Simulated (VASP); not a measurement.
# Zn16HNO15 (a cell with a defect) in VASP: a series of runs, part 3 of 3

VASP 6.6.1. The steps go on from the part before.

### 4 Single point, HSE06

Contents of POSCAR:

```
Zn16HNO15
1.0
    6.5590399500      0.0000000000      0.0000000000
   -3.2795199700      5.6802952200      0.0000000000
    0.0000000000      0.0000000000     10.5865020900
Zn O N H
16 15 1 1
Direct
    0.1567298640      0.3262681200      0.2520047840
    0.3300064430      0.1647322530     -0.0012069690
    0.1710190850      0.3326603990      0.7502606860
    0.3475873180      0.1735016510      0.4979461730
    0.1567256880      0.8299103830      0.2520016450
    0.3271120490      0.6632827480      0.0037201770
    0.1710267780      0.8378126980      0.7502646870
    0.3243868260      0.6619032310      0.5010740760
    0.6506462730      0.3250646780      0.2421254610
    0.8320425970      0.1639643360     -0.0003553370
    0.6730764350      0.3362696030      0.7524806000
    0.8266193620      0.1509230740      0.5085759990
    0.6602081670      0.8298406890      0.2512104300
    0.8320451300      0.6675425960     -0.0003560110
    0.6606165700      0.8300293870      0.7555714010
    0.8266305980      0.6751343390      0.5085693490
    0.3209707360      0.1602124780      0.1856453290
    0.1673769910      0.3255133260      0.4408414420
    0.3440642040      0.1717582300      0.6850452140
    0.1655609740      0.3323319920      0.9373567280
    0.3236561690      0.6615537180      0.1919802500
    0.1673895760      0.8412937020      0.4408337380
    0.3304685140      0.6649583990      0.6882144770
    0.1655635400      0.8326865820      0.9373581890
    0.8276106860      0.1607694170      0.1857704520
    0.8350719500      0.1620793450      0.6947782380
    0.6653847630      0.3324251710      0.9396648880
    0.8276101320      0.6663163960      0.1857665430
    0.6547120970      0.8270765150      0.4399156320
    0.8350843940      0.6724533330      0.6947745150
    0.6588845620      0.8291739530      0.9414924840
    0.7105609620      0.3550083880      0.4294282150
    0.8423269570      0.4208611250      0.4053496720
```

Contents of INCAR.step1:

```
SYSTEM = Zn16HNO15
  PREC = Accurate
  ENCUT = 520
  EDIFF = 1E-5
  ISMEAR = -1
  SIGMA = 0.01
  LREAL = Auto
  LASPH = .True.
  NELM = 60
  ALGO = Normal
  ISIF = 2
  LWAVE = .True.
  LCHARG = .False.
  GGA = PE
  NBANDS = 166
  LUSENCCL = .False.
```

Contents of INCAR.step2:

```
SYSTEM = Zn16HNO15
  PREC = Accurate
  ENCUT = 520
  EDIFF = 1E-6
  ISMEAR = -1
  SIGMA = 0.01
  LREAL = Auto
  LASPH = .True.
  NELM = 60
  ALGO = Normal
  ISIF = 2
  LWAVE = .False.
  LCHARG = .False.
  GGA = PE
  LHFCALC = .True.
  HFSCREEN = 0.2079
  PRECFOCK = Fast
  ISTART = 1
  NBANDS = 166
  LUSENCCL = .False.
```

Contents of KPOINTS:

```
regular mesh
0
Gamma
  1 1 1
  0 0 0
```

Potentials or basis: VASP PAW PBE potentials, release 64 (Zn, O, N, H).

Run with:

```sh
> cat potpaw_PBE.64/Zn/POTCAR potpaw_PBE.64/O/POTCAR potpaw_PBE.64/N/POTCAR potpaw_PBE.64/H/POTCAR > POTCAR
> cp INCAR.step1 INCAR
> mpirun -np 1 vasp_gam > vasp.out
> cp INCAR.step2 INCAR
> mpirun -np 1 vasp_gam > vasp.out
```

OUTCAR:

```text
SYSTEM = Zn16HNO15
   PREC = Accurate
   ENCUT = 520
   EDIFF = 1E-6
   ISMEAR = -1
   LREAL = Auto
   LASPH = .True.
   NELM = 60
   ISIF = 2
   GGA = PE
   LHFCALC = .True.
   HFSCREEN = 0.2079
   PRECFOCK = Fast
   ISTART = 1

 ion  position               nearest neighbor table
   1  0.157  0.326  0.252-  25 2.00  18 2.00  17 2.00  21 2.01
   2  0.330  0.165  0.999-  17 1.98  24 2.00  20 2.00  27 2.01
   3  0.171  0.333  0.750-  20 1.98  26 2.00  23 2.00  19 2.02
   4  0.348  0.174  0.498-  19 1.98  22 1.98  18 1.98  32 2.19
   5  0.157  0.830  0.252-  28 2.00  22 2.00  17 2.00  21 2.01
   6  0.327  0.663  0.004-  21 1.99  31 2.00  20 2.01  24 2.01
[... 23 lines left out ...]
  30  0.835  0.672  0.695-  16 1.97  15 1.99   7 2.00  11 2.01
  31  0.659  0.829  0.941-  15 1.97   6 2.00  10 2.00  14 2.00
  32  0.711  0.355  0.429-  33 0.79   9 2.01  16 2.02  12 2.02   4 2.19
  33  0.842  0.421  0.405-  32 0.79

  LATTYP: Found a hexagonal cell.
 ALAT       =     6.5590399500
 C/A-ratio  =     1.6140322625

  Lattice vectors:

 A1 = (   6.5590399500,   0.0000000000,   0.0000000000)
 A2 = (  -3.2795199700,   5.6802952200,   0.0000000000)
 A3 = (   0.0000000000,   0.0000000000,  10.5865020900)

Analysis of symmetry for initial positions (statically):
=====================================================================
 Subroutine PRICEL returns:
 Original cell was already a primitive cell.

 Routine SETGRP: Setting up the symmetry group for a
 hexagonal supercell.

 Subroutine GETGRP returns: Found  1 space group operations
 (whereof  1 operations were pure point group operations)
 out of a pool of 24 trial point group operations.

The static configuration has the point symmetry C_1 .

Analysis of symmetry for dynamics (positions and initial velocities):
=====================================================================
 Subroutine PRICEL returns:
 Original cell was already a primitive cell.

 Routine SETGRP: Setting up the symmetry group for a
 hexagonal supercell.

 Subroutine GETGRP returns: Found  1 space group operations
 (whereof  1 operations were pure point group operations)
 out of a pool of 24 trial point group operations.

The dynamic configuration has the point symmetry C_1 .

 Subroutine INISYM returns: Found  1 space group operations
 (whereof  1 operations are pure point group operations),
 and found     1 'primitive' translations

----------------------------------------------------------------------------------------

                                     Primitive cell

  volume of cell :     394.4243

  direct lattice vectors                    reciprocal lattice vectors
     6.559039950  0.000000000  0.000000000     0.152461337  0.088023594 -0.000000000
    -3.279519970  5.680295220  0.000000000     0.000000000  0.176047188  0.000000000
     0.000000000  0.000000000 10.586502090     0.000000000 -0.000000000  0.094459907

  length of vectors
     6.559039950  6.559039947 10.586502090     0.176047188  0.176047188  0.094459907

  position of ions in fractional coordinates (direct lattice)
     0.156729864  0.326268120  0.252004784
     0.330006443  0.164732253  0.998793031
[... 99 lines left out ...]
   total plane-waves  NPLWV = 200000
   dimension x,y,z NGX =    50 NGY =   50 NGZ =   80
   dimension x,y,z NGXF=   100 NGYF=  100 NGZF=  160
   ions per type =              16  15   1   1
   NGX,Y,Z   is equivalent  to a cutoff of  12.67, 12.67, 12.56 a.u.
   NGXF,Y,Z  is equivalent  to a cutoff of  25.35, 25.35, 25.13 a.u.
 SYSTEM =  Zn16HNO15
   PREC   = accura    normal or accurate (medium, high low for compatibility)
   ISTART =      1    job   : 0-new  1-cont  2-samecut
   ICHARG =      0    charge: 1-file 2-atom 10-const
   ISPIN  =      1    spin polarized calculation?
   LNONCOLLINEAR =      F non collinear calculations
   LSORBIT =      F    spin-orbit coupling
   LASPH  =      T    aspherical Exc in radial PAW
   ENCUT  =  520.0 eV  38.22 Ry    6.18 a.u.  12.20 12.20 19.68*2*pi/ulx,y,z
   NELM   =     60;   NELMIN=  2; NELMDL=  0     # of ELM steps
   EDIFF  = 0.1E-05   stopping-criterion for ELM
   LREAL  =      T    real-space projection
   EDIFFG = 0.1E-04   stopping-criterion for IOM
   NSW    =      0    number of steps for IOM
   IBRION =     -1    ionic relax: 0-MD 1-quasi-New 2-CG
   NFREE  =      0    steps in history (QN), initial steepest desc. (CG)
   ISIF   =      2    stress and relaxation
   ISYM   =      3    0-nonsym 1-usesym 2-fastsym
   POTIM  = 0.5000    time-step for ionic-motion
   TEBEG  =    0.0;   TEEND  =   0.0 temperature during run
   PSTRESS=    0.0 pullay stress
   NELECT =     288.0000    total number of electrons
   NUPDOWN=      -1.0000    fix difference up-down
   EMIN   =  10.00;   EMAX   =-10.00  energy-range for DOS
   EFERMI =   0.00;   METHOD = LEGACY
   ISMEAR =    -1;   SIGMA  =   0.01  broadening in eV -4-tet -1-fermi 0-gaus
   EFERMI_NEDOS =   21; number of points for ismear=-14 and -15
   IALGO  =     38    algorithm
   IMIX   =      1    mixing-type and parameters
     AMIX     =   0.40;   BMIX     =  1.00
     AMIX_MAG =   1.60;   BMIX_MAG =  1.00
  volume/ion in A,a.u.               =      11.95        80.66
  Fermi-wavevector in a.u.,A,eV,Ry     =   1.474182  2.785800 29.568352  2.173213
  Thomas-Fermi vector in A             =   2.588984
   LORBIT       =      0    0 simple, 1 ext, 2 COOP (PROOUT), +10 PAW based schemes
   GGA     = PE    functional components
   LHFCALC =     T    Hartree Fock is set to
   PRECFOCK=fast      Normal, Fast or Accurate (Low or Medium for compatibility)
   ENCUT4O =  -1.0   cutoff for four orbital integrals eV
   NKREDX  =     1    reduce k-point grid by
   NKREDY  =     1    reduce k-point grid by
   NKREDZ  =     1    reduce k-point grid by
   AEXX    =    0.2500 exact exchange contribution
   HFSCREEN=    0.2079 screening length (either q_TF or 0.3 A-1)
   HFSCREENC=   0.2079 screening length for correlation (either q_TF or 0.3 A-1)
   ENCUTFOCK=  -1.0 apply spherical cutoff to Coloumb kernel
   IVDW    =     0    specifies the selected vdW correction
   LEPSILON=     F    determine dielectric tensor
   LRPA    =     F    only Hartree local field effects (RPA)
 non-spin polarized calculation
  energy-cutoff  :      520.00
  volume of cell :      394.42
 maximum number of plane-waves:      5306
 NGX is ok and might be reduce to    50
  NGX = 28; NGY = 28; NGZ = 42

 number of electron     288.0000045 magnetization

 Free energy of the ion-electron system (eV)
  ---------------------------------------------------
  ext. energy  EPLUGINS =         0.00000000
  ---------------------------------------------------
  free energy    TOTEN  =      -179.59307766 eV

  energy without entropy =     -179.59307766  energy(sigma->0) =     -179.59307766

 E-fermi :   0.3317     XC(G=0):  -8.7610

 val. band max:        0.0694619695   @ k =   0.0000   0.0000   0.0000
 cond. band min:       2.3821627748   @ k =   0.0000   0.0000   0.0000
 fundamental gap:      2.3127008054
 Fermi energy:         0.3316641544

 k-point     1 :       0.0000    0.0000    0.0000
  band No.  band energies     occupation
      1     -19.2998      2.00000
      2     -18.9802      2.00000
      3     -18.9267      2.00000
      4     -18.6907      2.00000
      5     -18.6573      2.00000
      6     -18.6312      2.00000
[... 148 lines left out ...]
    155       7.3905      0.00000
    156       7.5458      0.00000
 [bands above 156 left out]

------------------------ aborting loop because EDIFF is reached ----------------------------------------

  FORCE on cell =-STRESS in cart. coord.  units (eV):
  Direction    XX          YY          ZZ          XY          YZ          ZX
  --------------------------------------------------------------------------------------
  -------------------------------------------------------------------------------------
  Total        9.6775149      4.2551456     -6.1564740      4.6795624     -1.7269105     -2.9999412
  in kB       39.3106984     17.2846798    -25.0079999     19.0086887     -7.0148234    -12.1859575
  external PRESSURE =      10.5291261 kB  Pullay stress =       0.0000000 kB

 VOLUME and BASIS-vectors are now :
 -----------------------------------------------------------------------------
  energy-cutoff  :      520.00
  volume of cell :      394.42
      direct lattice vectors                 reciprocal lattice vectors
     6.559039950  0.000000000  0.000000000     0.152461337  0.088023594 -0.000000000
    -3.279519970  5.680295220  0.000000000     0.000000000  0.176047188  0.000000000
     0.000000000  0.000000000 10.586502090     0.000000000 -0.000000000  0.094459907

 POSITION                                       TOTAL-FORCE (eV/Angst)
 -----------------------------------------------------------------------------------
     -0.04201      1.85330      2.66785        -0.011297      0.020307      0.020063
      1.62428      0.93573     10.57372         0.003726      0.002696     -0.002535
      0.03075      1.88961      7.94264         0.022835     -0.005657     -0.004968
      1.71084      0.98554      5.27151         0.193650      0.112062     -0.070295
     -1.69374      4.71414      2.66782         0.011648     -0.020628      0.020625
     -0.02971      3.76764      0.03938        -0.006643     -0.003648      0.009589
[... 25 lines left out ...]
      3.49634      2.01655      4.54614       -17.742103    -10.237697      6.891803
      4.14463      2.39062      4.29124        17.805884     10.274031     -6.918140
 -----------------------------------------------------------------------------------
    total drift:                               -0.007264     -0.003553     -0.005641

  FREE ENERGIE OF THE ION-ELECTRON SYSTEM (eV)
  ---------------------------------------------------
  free  energy   TOTEN  =      -179.5930776638 eV

  energy  without entropy=     -179.5930776638  energy(sigma->0) =     -179.59307766
```

Wall time 5.1 min (1 × NVIDIA H100 80GB with 1 thread of AMD EPYC 7R13 (Zen 3), shared host); peak memory 1.4 GiB.

Results:

* Free energy: -179.5931 eV
* Pressure: 1.1 GPa
* Largest force: 21.690 eV/Å
* Band gap on the k mesh: 2.31 eV

Forces in eV/Å, atoms in the order of the input:
```
Zn   -0.011   0.020   0.020
Zn    0.004   0.003  -0.003
Zn    0.023  -0.006  -0.005
Zn    0.194   0.112  -0.070
Zn    0.012  -0.021   0.021
Zn   -0.007  -0.004   0.010
Zn    0.006   0.022  -0.005
Zn   -0.038  -0.022  -0.020
Zn   -0.066  -0.038  -0.095
Zn    0.005   0.008  -0.015
Zn   -0.005  -0.003   0.001
Zn    0.059  -0.076   0.055
Zn   -0.009  -0.005   0.003
Zn    0.008   0.000  -0.015
Zn   -0.011  -0.006   0.001
Zn   -0.036   0.089   0.055
O    -0.008  -0.004  -0.002
O    -0.101   0.037  -0.015
O    -0.015  -0.009   0.037
O    -0.012  -0.003   0.001
O     0.003   0.003   0.005
O    -0.019  -0.107  -0.015
O     0.001  -0.001   0.004
O    -0.007  -0.010   0.002
O    -0.032   0.021   0.041
O    -0.002   0.003  -0.008
O     0.001   0.001   0.009
O     0.001  -0.039   0.040
O    -0.005  -0.002  -0.009
O     0.000  -0.003  -0.008
O     0.005   0.002   0.007
N   -17.742 -10.238   6.892
H    17.806  10.274  -6.918
```

Stress tensor (GPa, compression positive):
```
 3.93  1.90 -1.22
 1.90  1.73 -0.70
-1.22 -0.70 -2.50
```

Caveat: the k points lie up to 1.11 Å⁻¹ apart; the PAW data sets were made with another functional, which shifts forces and pressure a little.

### 5 Single point, HSE06

POSCAR: that of step 4 with these lines changed.

```diff
@@ -39,3 +39,3 @@
     0.6588845620      0.8291739530      0.9414924840
-    0.7105609620      0.3550083880      0.4294282150
-    0.8423269570      0.4208611250      0.4053496720
+    0.7089333540      0.3541949500      0.4297158550
+    0.8651623820      0.4322736190      0.4013182340
```

Contents of INCAR.step1:

```
PREC     = Accurate       # precision mode
ENCUT    = 520            # plane-wave cutoff, eV
EDIFF    = 1E-5           # SCF threshold, eV
ISMEAR   = -1             # smearing method
SIGMA    = 0.01           # smearing width, eV
LREAL    = Auto         
LASPH    = T              # aspherical terms in the spheres
NELM     = 100            # most SCF steps
ALGO     = Normal         # electronic algorithm
ISIF     = 2              # what is computed and relaxed
LWAVE    = T              # write WAVECAR
GGA      = PE             # functional
NBANDS   = 166            # bands
LUSENCCL = F
```

Contents of INCAR.step2:

```
PREC     = Accurate       # precision mode
ENCUT    = 520            # plane-wave cutoff, eV
EDIFF    = 1E-7           # SCF threshold, eV
ISMEAR   = -1             # smearing method
SIGMA    = 0.01           # smearing width, eV
LREAL    = Auto         
LASPH    = T              # aspherical terms in the spheres
NELM     = 100            # most SCF steps
ALGO     = Normal         # electronic algorithm
ISIF     = 2              # what is computed and relaxed
LWAVE    = F              # write WAVECAR
LCHARG   = T              # write CHGCAR
GGA      = PE             # functional
LHFCALC  = T              # exact exchange
HFSCREEN = 0.2079         # screening, 1/A
PRECFOCK = Fast         
LELF     = T              # ELF
LVHAR    = T            
ISTART   = 1            
NBANDS   = 166            # bands
LUSENCCL = F
```

Contents of KPOINTS:

```
regular mesh
0
Gamma
  1 1 1
```

Run with:

```sh
> cat potpaw_PBE.64/Zn/POTCAR potpaw_PBE.64/O/POTCAR potpaw_PBE.64/N/POTCAR potpaw_PBE.64/H/POTCAR > POTCAR
> cp INCAR.step1 INCAR
> mpirun -np 1 vasp_gam > vasp.out
> cp INCAR.step2 INCAR
> mpirun -np 1 vasp_gam > vasp.out
```

Wall time 7.1 min (1 × NVIDIA H100 80GB with 1 thread of AMD EPYC 7R13 (Zen 3), shared host); peak memory 1.4 GiB.

The run converged. Its results:

* Free energy: -181.2941 eV
* Pressure: -0.6 GPa
* Largest force: 4.298 eV/Å
* Band gap on the k mesh: 2.26 eV

Forces on the atoms (eV/Å):
```
Zn  -0.003  0.008  0.011
Zn   0.004  0.003 -0.002
Zn   0.016 -0.003 -0.004
Zn   0.108  0.062 -0.036
Zn   0.005 -0.007  0.011
Zn  -0.006 -0.003  0.008
Zn   0.005  0.015 -0.004
Zn  -0.022 -0.012 -0.012
Zn  -0.029 -0.017 -0.029
Zn   0.005  0.006 -0.011
Zn   0.000  0.000 -0.002
Zn   0.018 -0.029  0.022
Zn  -0.003 -0.002  0.004
Zn   0.006  0.001 -0.011
Zn  -0.009 -0.005  0.000
Zn  -0.016  0.030  0.022
O   -0.009 -0.005 -0.002
O   -0.051  0.016 -0.008
O   -0.009 -0.006  0.020
O   -0.010 -0.002 -0.001
O    0.000  0.001  0.005
O   -0.013 -0.053 -0.008
O    0.001 -0.001  0.003
O   -0.005 -0.009 -0.001
O   -0.016  0.010  0.024
O    0.002  0.002 -0.004
O    0.000  0.001  0.007
O    0.000 -0.020  0.023
O   -0.005 -0.002 -0.014
O    0.002  0.002 -0.004
O    0.003  0.001  0.004
N   -3.502 -2.021  1.335
H    3.535  2.040 -1.346
```

Stress tensor (GPa, compression positive):
```
 0.59 -0.06  0.13
-0.06  0.65  0.08
 0.13  0.08 -3.07
```

Levels at points of the mesh, in eV from the valence-band top:
```
           k point  band 142  band 143  band 144  band 145  band 146  band 147
(0.00, 0.00, 0.00)     -0.38     -0.07      0.00      2.26      4.97      5.00
```

Caveat: the k points lie up to 1.11 Å⁻¹ apart; the PAW data sets were made with another functional, which shifts forces and pressure a little.

### 6 Overview

```csv
cell,gap on the mesh (eV),pressure (GPa),largest force (eV/Å)
"a = 6.559, b = 6.559, c = 10.587 Å, angles 90.0, 90.0, 120.0°, 33 atoms, atomic positions A",2.23,-1.1,0.07
"a = 6.559, b = 6.559, c = 10.587 Å, angles 90.0, 90.0, 120.0°, 33 atoms, atomic positions B",2.35,-0.9,1.89
"a = 6.559, b = 6.559, c = 10.587 Å, angles 90.0, 90.0, 120.0°, 33 atoms, atomic positions C",2.31,1.1,21.69
"a = 6.559, b = 6.559, c = 10.587 Å, angles 90.0, 90.0, 120.0°, 33 atoms, atomic positions D",2.26,-0.6,4.30
```

Alike in all rows: task single point; level HSE06; potentials or basis VASP PAW PBE potentials, release 64 (Zn, O, N, H); no spin polarisation; k mesh 1 × 1 × 1; cutoff (eV) 520; smearing fermi-dirac 0.01 eV.

Caveats: all runs use coarse meshes; the PAW data sets were made with another functional, which shifts forces and pressure a little.

Absolute energies hang on the potentials; compare differences alone.
